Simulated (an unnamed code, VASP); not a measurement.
**Cross-check of AlGa23O36 between VASP and the unnamed code**

One calculation is typed for both programs; each brings its own data sets and cutoff. How far apart do they land? The structure shown is the end of the VASP relaxation below.

Program: the unnamed code. Level of theory: plane waves, with VASP 6.6.1 beside it; single point at PBEsol. Results are calculated unless marked as measured.

### Step 1. Starting point

The cell holds 60 atoms: 1 Al, 23 Ga and 36 O. Its edges and angles: a = 7.594 Å, b = 22.783 Å, c = 12.349 Å, α = 50.9°, β = 50.9°, γ = 23.3°. It derives from Ga2O3. Nearest the centre at fractional (0.342, 0.114, 0.999): Al1 at 0.01 Å, O25 at 1.89 Å, O54 at 1.89 Å, O51 at 1.89 Å, O43 at 1.96 Å, O42 at 2.02 Å, O39 at 2.02 Å, Ga4 at 3.06 Å.

### Step 2. VASP: relaxation, PBEsol

This run makes the geometry at which the two programs are then compared.

Lines of VASP's logs that name or quote its potential files are left out.

File INCAR:

```
SYSTEM = AlGa23O36
PREC = Normal
ENCUT = 400
EDIFF = 1E-05
NELM = 120
ISMEAR = 0
SIGMA = 0.05
LREAL = Auto
ALGO = Fast
GGA = PS
NBANDS = 192
LORBIT = 11
LWAVE = True
LCHARG = .TRUE.
KPAR = 4
NCORE = 2
IBRION = 2
NSW = 50
ISIF = 2
EDIFFG = -0.03
POTIM = 0.4
MAXMIX = 40
ISYM = 0
```

File POSCAR:

```
AlGa23O36
1.0
    4.7791884573      1.5354041827      5.6989087678
   14.3375653719     -4.6062125481     17.0967263034
   12.3492581518      0.0000000000      0.0128705660
Al Ga O
1 23 36
Direct
    0.3420732400      0.1148848000      0.9980578100
    0.3416770500      0.4472256800      0.9990579400
    0.8416770500      0.2805590200      0.4990579400
    0.3416770500      0.7805590200      0.9990579400
    0.8416770500      0.6138923500      0.4990579400
    0.8416770500      0.9472256800      0.4990579400
    0.1583229500      0.0527743200      0.5009420600
    0.1583229500      0.3861076500      0.5009420600
    0.6583229500      0.2194409800      0.0009420600
    0.1583229500      0.7194409800      0.5009420600
    0.6583229500      0.5527743200      0.0009420600
    0.6613547500      0.8857201900      0.0015324700
    0.1015821200      0.0338607100      0.8067858500
    0.1015821200      0.3671940400      0.8067858500
    0.6015821200      0.2005273700      0.3067858500
    0.1015821200      0.7005273700      0.8067858500
    0.6015821200      0.5338607100      0.3067858500
    0.6015821200      0.8671940400      0.3067858500
    0.4034139500      0.1318979100      0.6892051000
    0.3984178800      0.4661392900      0.6932141500
    0.8984178800      0.2994726300      0.1932141500
    0.3984178800      0.7994726300      0.6932141500
    0.8984178800      0.6328059600      0.1932141500
    0.8984178800      0.9661392900      0.1932141500
    0.3709310800      0.1276680900      0.1298798100
    0.3721705500      0.4573901800      0.1311538800
    0.8721705500      0.2907235200      0.6311538800
    0.3721705500      0.7907235200      0.1311538800
    0.8721705500      0.6240568500      0.6311538800
    0.8721705500      0.9573901800      0.6311538800
    0.1278294500      0.0426098200      0.3688461200
    0.1278294500      0.3759431500      0.3688461200
    0.6278294500      0.2092764800      0.8688461200
    0.1278294500      0.7092764800      0.3688461200
    0.6278294500      0.5426098200      0.8688461200
    0.6278294500      0.8759431500      0.8688461200
    0.2199154700      0.0733051600      0.6068594000
    0.2199154700      0.4066384900      0.6068594000
    0.7199154700      0.2399718200      0.1068594000
    0.2199154700      0.7399718200      0.6068594000
    0.7199154700      0.5733051600      0.1068594000
    0.7165728800      0.9064038300      0.1049593800
    0.2811155900      0.0920219100      0.8908406000
    0.2800845300      0.4266948400      0.8931406000
    0.7800845300      0.2600281800      0.3931406000
    0.2800845300      0.7600281800      0.8931406000
    0.7800845300      0.5933615100      0.3931406000
    0.7800845300      0.9266948400      0.3931406000
    0.4440264000      0.1480088000      0.3880687000
    0.4440264000      0.4813421300      0.3880687000
    0.9426045100      0.3136578300      0.8890989600
    0.4440264000      0.8146754700      0.3880687000
    0.9440264000      0.6480088000      0.8880687000
    0.9440264000      0.9813421300      0.8880687000
    0.0559736000      0.0186578700      0.1119313000
    0.0559736000      0.3519912000      0.1119313000
    0.5559736000      0.1853245300      0.6119313000
    0.0559736000      0.6853245300      0.1119313000
    0.5559736000      0.5186578700      0.6119313000
    0.5559736000      0.8519912000      0.6119313000
```

File KPOINTS:

```
Automatic mesh
0
Gamma
4 2 1
0 0 0
```

Potentials, in the order of the species: Al, Ga and O (PBE family, release 64).

The run is started by

```
> mpirun -np 8 vasp_std
```

Numbers of over 12 decimals in the logs are rounded to 6 here.

The program printed:

```text
[banner, memory and clock lines left out]
running    8 mpi-ranks, on    1 nodes
[...]
|                                                                             |
|               ----> ADVICE to this user running VASP <----                  |
|                                                                             |
|     You enforced a specific xc type in the INCAR file but a different       |
|     [... a line on the potential file left out ...]
|     I HOPE YOU KNOW WHAT YOU ARE DOING!                                     |
|                                                                             |

 LDA part: xc-table for (Slater+PW92), standard interpolation
 POSCAR, INCAR and KPOINTS ok, starting setup
[...]
entering main loop
       N       E                     dE             d eps       ncg     rms          rms(c)
DAV:   1     0.143423433757E+04    0.14342E+04   -0.12679E+05  2320   0.114E+03
DAV:   2    -0.315845395328E+03   -0.17501E+04   -0.16929E+04  2744   0.281E+02
[...]
1 F= -.38792073E+03 E0= -.38792073E+03  d E =-.387921E+03
[... from here on, the cycles between the ionic steps are left out ...]
   2 F= -.38816867E+03 E0= -.38816867E+03  d E =-.247943E+00
   3 F= -.38816867E+03 E0= -.38816867E+03  d E =-.247943E+00
   4 F= -.38825157E+03 E0= -.38825157E+03  d E =-.829007E-01
   5 F= -.38825467E+03 E0= -.38825467E+03  d E =-.860027E-01
   6 F= -.38827622E+03 E0= -.38827622E+03  d E =-.215527E-01
   7 F= -.38827625E+03 E0= -.38827625E+03  d E =-.215778E-01
   8 F= -.38828199E+03 E0= -.38828199E+03  d E =-.574313E-02
   9 F= -.38828251E+03 E0= -.38828251E+03  d E =-.626091E-02
  10 F= -.38828563E+03 E0= -.38828563E+03  d E =-.311756E-02
  11 F= -.38828570E+03 E0= -.38828570E+03  d E =-.318706E-02
  12 F= -.38828721E+03 E0= -.38828721E+03  d E =-.151782E-02
  13 F= -.38828735E+03 E0= -.38828735E+03  d E =-.164922E-02
  14 F= -.38828820E+03 E0= -.38828820E+03  d E =-.856827E-03
  15 F= -.38828822E+03 E0= -.38828822E+03  d E =-.870874E-03
  16 F= -.38828872E+03 E0= -.38828872E+03  d E =-.501250E-03
 trial-energy change:   -0.000501  1 .order   -0.000472   -0.000886   -0.000057
 step:   1.3633(harm=  1.3633)  dis= 0.00301  next Energy=  -388.288690 (dE=-0.473E-03)
 reached required accuracy - stopping structural energy minimisation
 writing wavefunctions
```

Parts of OUTCAR (step 2):

```text
  Total      -25.0470153    -26.3313342    -25.6738878      0.0236486     -0.1681736      0.0204198
  in kB      -61.9497797    -65.1263367    -63.5002484      0.0584910     -0.4159503      0.0505051
  external PRESSURE =     -63.5254550 kB  Pullay stress =       0.0000000 kB

 POSITION                                       TOTAL-FORCE (eV/Angst)
 -----------------------------------------------------------------------------------
      3.25716     -0.00036      3.88159         0.003575     -0.005289     -0.011490
     20.38210     -1.52220      9.61412        -0.001807      0.003158      0.005662
     14.20657      0.00413      9.59579         0.007925      0.002127      0.009883
     25.15512     -3.08555     15.31198        -0.002147      0.002772      0.003533
     18.98482     -1.53493     15.29615        -0.001277     -0.003794      0.000862
     23.76295     -3.07166     21.00124         0.005253      0.005783      0.002514
      7.69879     -0.00039      1.81395        -0.013157      0.000644     -0.010515
     12.47266     -1.53286      7.51340         0.006292     -0.007232     -0.001386
      6.31086      0.00506      7.51641        -0.005691      0.001448     -0.005763
     17.25205     -3.07411     13.21212        -0.001257      0.006434      0.008837
     11.08401     -1.53257     13.20185        -0.000070      0.004178      0.009374
     15.86361     -3.08176     18.90606         0.001946      0.003308      0.011116
     10.93013     -0.00983      1.15002         0.010179      0.000807     -0.002844
     15.71346     -1.52262      6.84907         0.005345      0.001059     -0.000959
[...]
-----------------------------------------------------------------------------------
    total drift:                                0.004765     -0.008683      0.028959

  FREE ENERGIE OF THE ION-ELECTRON SYSTEM (eV)
  ---------------------------------------------------
  free  energy   TOTEN  =      -388.2887178534 eV

  energy  without entropy=     -388.2887178534  energy(sigma->0) =     -388.28871785

 reached required accuracy - stopping structural energy minimisation

[... 1 further part left out ...]
```

The gap is read on the k-mesh alone, so it is an upper bound where the band edges lie off the mesh. The PAW data sets were made with PBE, which is usual practice but a small mismatch for other functionals. The data set Ga keeps the semicore shell frozen, which is cheaper and a little less accurate.

(Part 1 of 2 ends here.)

[Lines on the potential files, build, host, timing and source positions are cut from VASP's logs without a mark.]

[Logs are printed without paths, hosts, clocks, repeated set-up lines and the standing remarks that a program may print on its own settings, such as how far it seeks lower states.]

[Hosts, paths, dates, database ids (printed as entryN), source tags and the programs' standing remarks are cut or masked in the printed files.]
